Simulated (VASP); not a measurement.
# CaAl2Ge2 (P-3m1) in VASP: single point with PBE

Aim: the single point of CaAl2Ge2 with PBE.

All numbers are computed with VASP 6.6.1; they aren't measurements. Logs are shortened: lines on timing, memory, paths and dates and some standing lists are left out, and cuts for length are marked.

**1. The crystal as given**

Symmetry: P-3m1, No. 164, trigonal system. Conventional cell: a = 4.205 Å, b = 4.205 Å, c = 7.160 Å, α = 90.00°, β = 90.00°, γ = 120.00°. Around Ca (site symmetry -3m) lie 6 Ge at 3.05 Å. Al (site symmetry 3m) is surrounded by 4 Ge at 2.56 to 2.64 Å. Around Ge (site symmetry 3m) lie 4 Al at 2.56 to 2.64 Å.

**2. Single point, PBE**

The input, INCAR:

```
  PREC = Accurate
  ENCUT = 520
  EDIFF = 1E-6
  ISMEAR = 0
  SIGMA = 0.1
  LREAL = F
  LASPH = T
  NELM = 100
  ALGO = Fast
  ISIF = 2
  LWAVE = F
  LCHARG = T
  GGA = PE
  LELF = T
  LVHAR = T
  NBANDS = 30
```

The input, KPOINTS:

```
regular mesh
0
Gamma
  12 12 6
```

The input, POSCAR:

```
CaAl2Ge2
1.0
    4.2045901721      0.0000000000      0.0000000000
   -2.1022950861      3.6412819016      0.0000000000
    0.0000000000      0.0000000000      7.1598050581
Ca Al Ge
1 2 2
Direct
    0.0000000000      0.0000000000      0.0000000000
    0.3333333333      0.6666666667      0.6283740766
    0.6666666667      0.3333333333      0.3716259234
    0.3333333333      0.6666666667      0.2589774628
    0.6666666667      0.3333333333      0.7410225372
```

Potentials or basis: VASP PAW PBE potentials, release 64 (Ca_sv, Al, Ge_d).

Started as:

```sh
$ cat potpaw_PBE.64/Ca_sv/POTCAR potpaw_PBE.64/Al/POTCAR potpaw_PBE.64/Ge_d/POTCAR > POTCAR
$ mpirun -np 1 vasp_std > vasp.out
```

OUTCAR:

```text
PREC = Accurate
   ENCUT = 520
   EDIFF = 1E-6
   ISMEAR = 0
   LREAL = F
   LASPH = T
   NELM = 100
   ISIF = 2
   GGA = PE

 ion  position               nearest neighbor table
   1  0.000  0.000  0.000-
   2  0.333  0.667  0.628-   5 2.56   5 2.56   5 2.56   4 2.64   3 3.05   3 3.05   3 3.05
   3  0.667  0.333  0.372-   4 2.56   4 2.56   4 2.56   5 2.64   2 3.05   2 3.05   2 3.05
   4  0.333  0.667  0.259-   3 2.56   3 2.56   3 2.56   2 2.64
   5  0.667  0.333  0.741-   2 2.56   2 2.56   2 2.56   3 2.64

  LATTYP: Found a hexagonal cell.
 ALAT       =     4.2045901721
 C/A-ratio  =     1.7028544436

  Lattice vectors:

 A1 = (   4.2045901721,   0.0000000000,   0.0000000000)
 A2 = (  -2.1022950861,   3.6412819016,   0.0000000000)
 A3 = (   0.0000000000,   0.0000000000,   7.1598050581)

Analysis of symmetry for initial positions (statically):
=====================================================================
 Subroutine PRICEL returns:
 Original cell was already a primitive cell.

 Routine SETGRP: Setting up the symmetry group for a
 hexagonal supercell.

 Subroutine GETGRP returns: Found 12 space group operations
 (whereof 12 operations were pure point group operations)
 out of a pool of 24 trial point group operations.

The static configuration has the point symmetry D_3d.

Analysis of symmetry for dynamics (positions and initial velocities):
=====================================================================
 Subroutine PRICEL returns:
 Original cell was already a primitive cell.

 Routine SETGRP: Setting up the symmetry group for a
 hexagonal supercell.

 Subroutine GETGRP returns: Found 12 space group operations
 (whereof 12 operations were pure point group operations)
 out of a pool of 24 trial point group operations.

The dynamic configuration has the point symmetry D_3d.

 Subroutine INISYM returns: Found 12 space group operations
 (whereof 12 operations are pure point group operations),
 and found     1 'primitive' translations

----------------------------------------------------------------------------------------

                                     Primitive cell

  volume of cell :     109.6173

  direct lattice vectors                    reciprocal lattice vectors
     4.204590172  0.000000000  0.000000000     0.237835308  0.137314279  0.000000000
    -2.102295086  3.641281902  0.000000000     0.000000000  0.274628559  0.000000000
     0.000000000  0.000000000  7.159805058     0.000000000  0.000000000  0.139668607

  length of vectors
     4.204590172  4.204590172  7.159805058     0.274628559  0.274628559  0.139668607

  position of ions in fractional coordinates (direct lattice)
     0.000000000  0.000000000  0.000000000
     0.333333333  0.666666667  0.628374077
     0.666666667  0.333333333  0.371625923
     0.333333333  0.666666667  0.258977463
     0.666666667  0.333333333  0.741022537

  ion indices of the primitive-cell ions
   primitive index   ion index
                 1           1
                 2           2
                 3           3
                 4           4
                 5           5

----------------------------------------------------------------------------------------

 KPOINTS: regular mesh

Automatic generation of k-mesh.
 Grid dimensions read from file:
 generate k-points for:   12   12    6

 Generating k-lattice:

  Cartesian coordinates                     Fractional coordinates (reciprocal lattice)
     0.019819609  0.011442857  0.000000000     0.083333333  0.000000000  0.000000000
     0.000000000  0.022885713  0.000000000     0.000000000  0.083333333  0.000000000
     0.000000000  0.000000000  0.023278101     0.000000000  0.000000000  0.166666667

  Length of vectors
     0.022885713  0.022885713  0.023278101

  Shift w.r.t. Gamma in fractional coordinates (k-lattice)
     0.000000000  0.000000000  0.000000000

 Subroutine IBZKPT returns following result:
 ===========================================

 Found    100 irreducible k-points:

 Following reciprocal coordinates:
            Coordinates               Weight
  0.000000  0.000000  0.000000      1.000000
  0.083333  0.000000  0.000000      6.000000
  0.166667  0.000000  0.000000      6.000000
  0.250000  0.000000  0.000000      6.000000
  0.333333  0.000000  0.000000      6.000000
  0.416667  0.000000  0.000000      6.000000
[... 16 lines left out ...]
  0.166667  0.000000  0.166667      6.000000
  0.000000  0.166667  0.166667      6.000000
 [... further k-points ...]
   k-points           NKPTS =    100   k-points in BZ     NKDIM =    100   number of bands    NBANDS=     30
   number of dos      NEDOS =    301   number of ions     NIONS =      5
   total plane-waves  NPLWV =  55296
   dimension x,y,z NGX =    32 NGY =   32 NGZ =   54
   dimension x,y,z NGXF=    64 NGYF=   64 NGZF=  108
   ions per type =               1   2   2
   NGX,Y,Z   is equivalent  to a cutoff of  12.65, 12.65, 12.54 a.u.
   NGXF,Y,Z  is equivalent  to a cutoff of  25.31, 25.31, 25.08 a.u.
 SYSTEM =  unknown system
   PREC   = accura    normal or accurate (medium, high low for compatibility)
   ISTART =      0    job   : 0-new  1-cont  2-samecut
   ICHARG =      2    charge: 1-file 2-atom 10-const
   ISPIN  =      1    spin polarized calculation?
   LNONCOLLINEAR =      F non collinear calculations
   LSORBIT =      F    spin-orbit coupling
   LASPH  =      T    aspherical Exc in radial PAW
   ENCUT  =  520.0 eV  38.22 Ry    6.18 a.u.   7.82  7.82 13.31*2*pi/ulx,y,z
   NELM   =    100;   NELMIN=  2; NELMDL= -5     # of ELM steps
   EDIFF  = 0.1E-05   stopping-criterion for ELM
   LREAL  =      F    real-space projection
   EDIFFG = 0.1E-04   stopping-criterion for IOM
   NSW    =      0    number of steps for IOM
   IBRION =     -1    ionic relax: 0-MD 1-quasi-New 2-CG
   NFREE  =      0    steps in history (QN), initial steepest desc. (CG)
   ISIF   =      2    stress and relaxation
   ISYM   =      2    0-nonsym 1-usesym 2-fastsym
   POTIM  = 0.5000    time-step for ionic-motion
   TEBEG  =    0.0;   TEEND  =   0.0 temperature during run
   PSTRESS=    0.0 pullay stress
   NELECT =      44.0000    total number of electrons
   NUPDOWN=      -1.0000    fix difference up-down
   EMIN   =  10.00;   EMAX   =-10.00  energy-range for DOS
   EFERMI =   0.00;   METHOD = LEGACY
   ISMEAR =     0;   SIGMA  =   0.10  broadening in eV -4-tet -1-fermi 0-gaus
   EFERMI_NEDOS =   21; number of points for ismear=-14 and -15
   IALGO  =     68    algorithm
   IMIX   =      4    mixing-type and parameters
     AMIX     =   0.40;   BMIX     =  1.00
     AMIX_MAG =   1.60;   BMIX_MAG =  1.00
  volume/ion in A,a.u.               =      21.92       147.95
  Fermi-wavevector in a.u.,A,eV,Ry     =   1.207627  2.282083 19.842219  1.458362
  Thomas-Fermi vector in A             =   2.343259
   LORBIT       =      0    0 simple, 1 ext, 2 COOP (PROOUT), +10 PAW based schemes
   GGA     = PE    functional components
   LHFCALC =     F    Hartree Fock is set to
   AEXX    =    0.0000 exact exchange contribution
   IVDW    =     0    specifies the selected vdW correction
   LEPSILON=     F    determine dielectric tensor
   LRPA    =     F    only Hartree local field effects (RPA)
 non-spin polarized calculation
 RMM-DIIS sequential band-by-band and
 Gauss-broadening in eV      SIGMA  =   0.10
  energy-cutoff  :      520.00
  volume of cell :      109.62
 maximum number of plane-waves:      2994
   NGX = 15   NGY = 15   NGZ = 27

 number of electron      43.9999988 magnetization

 Free energy of the ion-electron system (eV)
  ---------------------------------------------------
  ext. energy  EPLUGINS =         0.00000000
  ---------------------------------------------------
  free energy    TOTEN  =       -20.42314386 eV

  energy without entropy =      -20.42032411  energy(sigma->0) =      -20.42173398

 E-fermi :   5.2541     XC(G=0):  -9.6713

 val. band max:        5.2510440541   @ k =   0.0833   0.0833   0.0000
 cond. band min:       5.2943333584   @ k =   0.0833   0.0000   0.0000
 fundamental gap:      0.0432893043
 Fermi energy:         5.2540630518

 k-point     1 :       0.0000    0.0000    0.0000
  band No.  band energies     occupation
      1     -35.9496      2.00000
      2     -18.7472      2.00000
      3     -18.7472      2.00000
      4     -18.7451      2.00000
      5     -18.7451      2.00000
      6     -18.7398      2.00000
[... 22 lines left out ...]
     29       8.0459      0.00000
     30       8.0737      0.00000

 k-point     2 :       0.0833    0.0000    0.0000
  band No.  band energies     occupation
      1     -35.9493      2.00000
      2     -18.7473      2.00000
      3     -18.7472      2.00000
      4     -18.7452      2.00000
      5     -18.7447      2.00000
      6     -18.7397      2.00000
[... 22 lines left out ...]
     29       8.1156      0.00000
     30       8.2727      0.00000

 k-point     3 :       0.1667    0.0000    0.0000
  band No.  band energies     occupation
      1     -35.9486      2.00000
      2     -18.7476      2.00000
      3     -18.7472      2.00000
      4     -18.7454      2.00000
      5     -18.7438      2.00000
      6     -18.7392      2.00000
[... 22 lines left out ...]
     29       8.4244      0.00000
     30       9.2099      0.00000

 k-point     4 :       0.2500    0.0000    0.0000
  band No.  band energies     occupation
      1     -35.9477      2.00000
      2     -18.7483      2.00000
      3     -18.7472      2.00000
      4     -18.7456      2.00000
      5     -18.7428      2.00000
      6     -18.7386      2.00000
[... 22 lines left out ...]
     29       9.4578      0.00000
     30       9.8677      0.00000

 k-point     5 :       0.3333    0.0000    0.0000
  band No.  band energies     occupation
      1     -35.9467      2.00000
      2     -18.7489      2.00000
      3     -18.7472      2.00000
      4     -18.7458      2.00000
      5     -18.7418      2.00000
      6     -18.7380      2.00000
[... 22 lines left out ...]
     29       9.4513      0.00000
     30      10.1494      0.00000
[... 526 lines left out ...]
     29       8.2463      0.00000
     30       8.4727      0.00000

 k-point    22 :       0.0000    0.0833    0.1667
  band No.  band energies     occupation
      1     -35.9493      2.00000
      2     -18.7482      2.00000
      3     -18.7472      2.00000
      4     -18.7447      2.00000
      5     -18.7443      2.00000
      6     -18.7397      2.00000
[... 22 lines left out ...]
     29       8.2902      0.00000
     30       8.5973      0.00000

 k-point    23 :       0.1667    0.0000    0.1667
  band No.  band energies     occupation
      1     -35.9486      2.00000
      2     -18.7481      2.00000
      3     -18.7468      2.00000
      4     -18.7462      2.00000
      5     -18.7429      2.00000
      6     -18.7391      2.00000
[... 22 lines left out ...]
     29       8.8769      0.00000
     30       9.1736      0.00000

 k-point    24 :       0.0000    0.1667    0.1667
  band No.  band energies     occupation
      1     -35.9486      2.00000
      2     -18.7482      2.00000
      3     -18.7465      2.00000
      4     -18.7449      2.00000
      5     -18.7445      2.00000
      6     -18.7392      2.00000
[... 22 lines left out ...]
     29       8.6496      0.00000
     30       9.5455      0.00000

 [... further k-points ...]

------------------------ aborting loop because EDIFF is reached ----------------------------------------

  FORCE on cell =-STRESS in cart. coord.  units (eV):
  Direction    XX          YY          ZZ          XY          YZ          ZX
  --------------------------------------------------------------------------------------
  -------------------------------------------------------------------------------------
  Total       -0.0026350     -0.0026350      0.0168139      0.0000000      0.0000000     -0.0000000
  in kB       -0.0385135     -0.0385135      0.2457531      0.0000000      0.0000000     -0.0000000
  external PRESSURE =       0.0562420 kB  Pullay stress =       0.0000000 kB

 VOLUME and BASIS-vectors are now :
 -----------------------------------------------------------------------------
  energy-cutoff  :      520.00
  volume of cell :      109.62
      direct lattice vectors                 reciprocal lattice vectors
     4.204590172  0.000000000  0.000000000     0.237835308  0.137314279  0.000000000
    -2.102295086  3.641281902  0.000000000     0.000000000  0.274628559  0.000000000
     0.000000000  0.000000000  7.159805058     0.000000000  0.000000000  0.139668607

 POSITION                                       TOTAL-FORCE (eV/Angst)
 -----------------------------------------------------------------------------------
      0.00000      0.00000      0.00000        -0.000000      0.000000      0.000000
     -0.00000      2.42752      4.49904        -0.000000      0.000000      0.000506
      2.10230      1.21376      2.66077        -0.000000      0.000000     -0.000506
     -0.00000      2.42752      1.85423         0.000000      0.000000      0.010517
      2.10230      1.21376      5.30558         0.000000     -0.000000     -0.010517
 -----------------------------------------------------------------------------------
    total drift:                                0.000000     -0.000000      0.000000

  FREE ENERGIE OF THE ION-ELECTRON SYSTEM (eV)
  ---------------------------------------------------
  free  energy   TOTEN  =       -20.4231438586 eV

  energy  without entropy=      -20.4203241100  energy(sigma->0) =      -20.42173398
```

Wall time 9.5 min (1 thread of AMD EPYC 9R45 (Zen 5), shared host); peak memory 0.43 GiB.

What came out:

- Free energy: -20.4231 eV
- Pressure: 0.0 GPa
- Largest force: 0.011 eV/Å
- Band gap on the k mesh: none (metal or under the smearing width)

Forces in eV/Å, atoms in the order of the input:
```
Ca   0.000  0.000  0.000
Al   0.000  0.000  0.001
Al   0.000  0.000 -0.001
Ge   0.000  0.000  0.011
Ge   0.000  0.000 -0.011
```
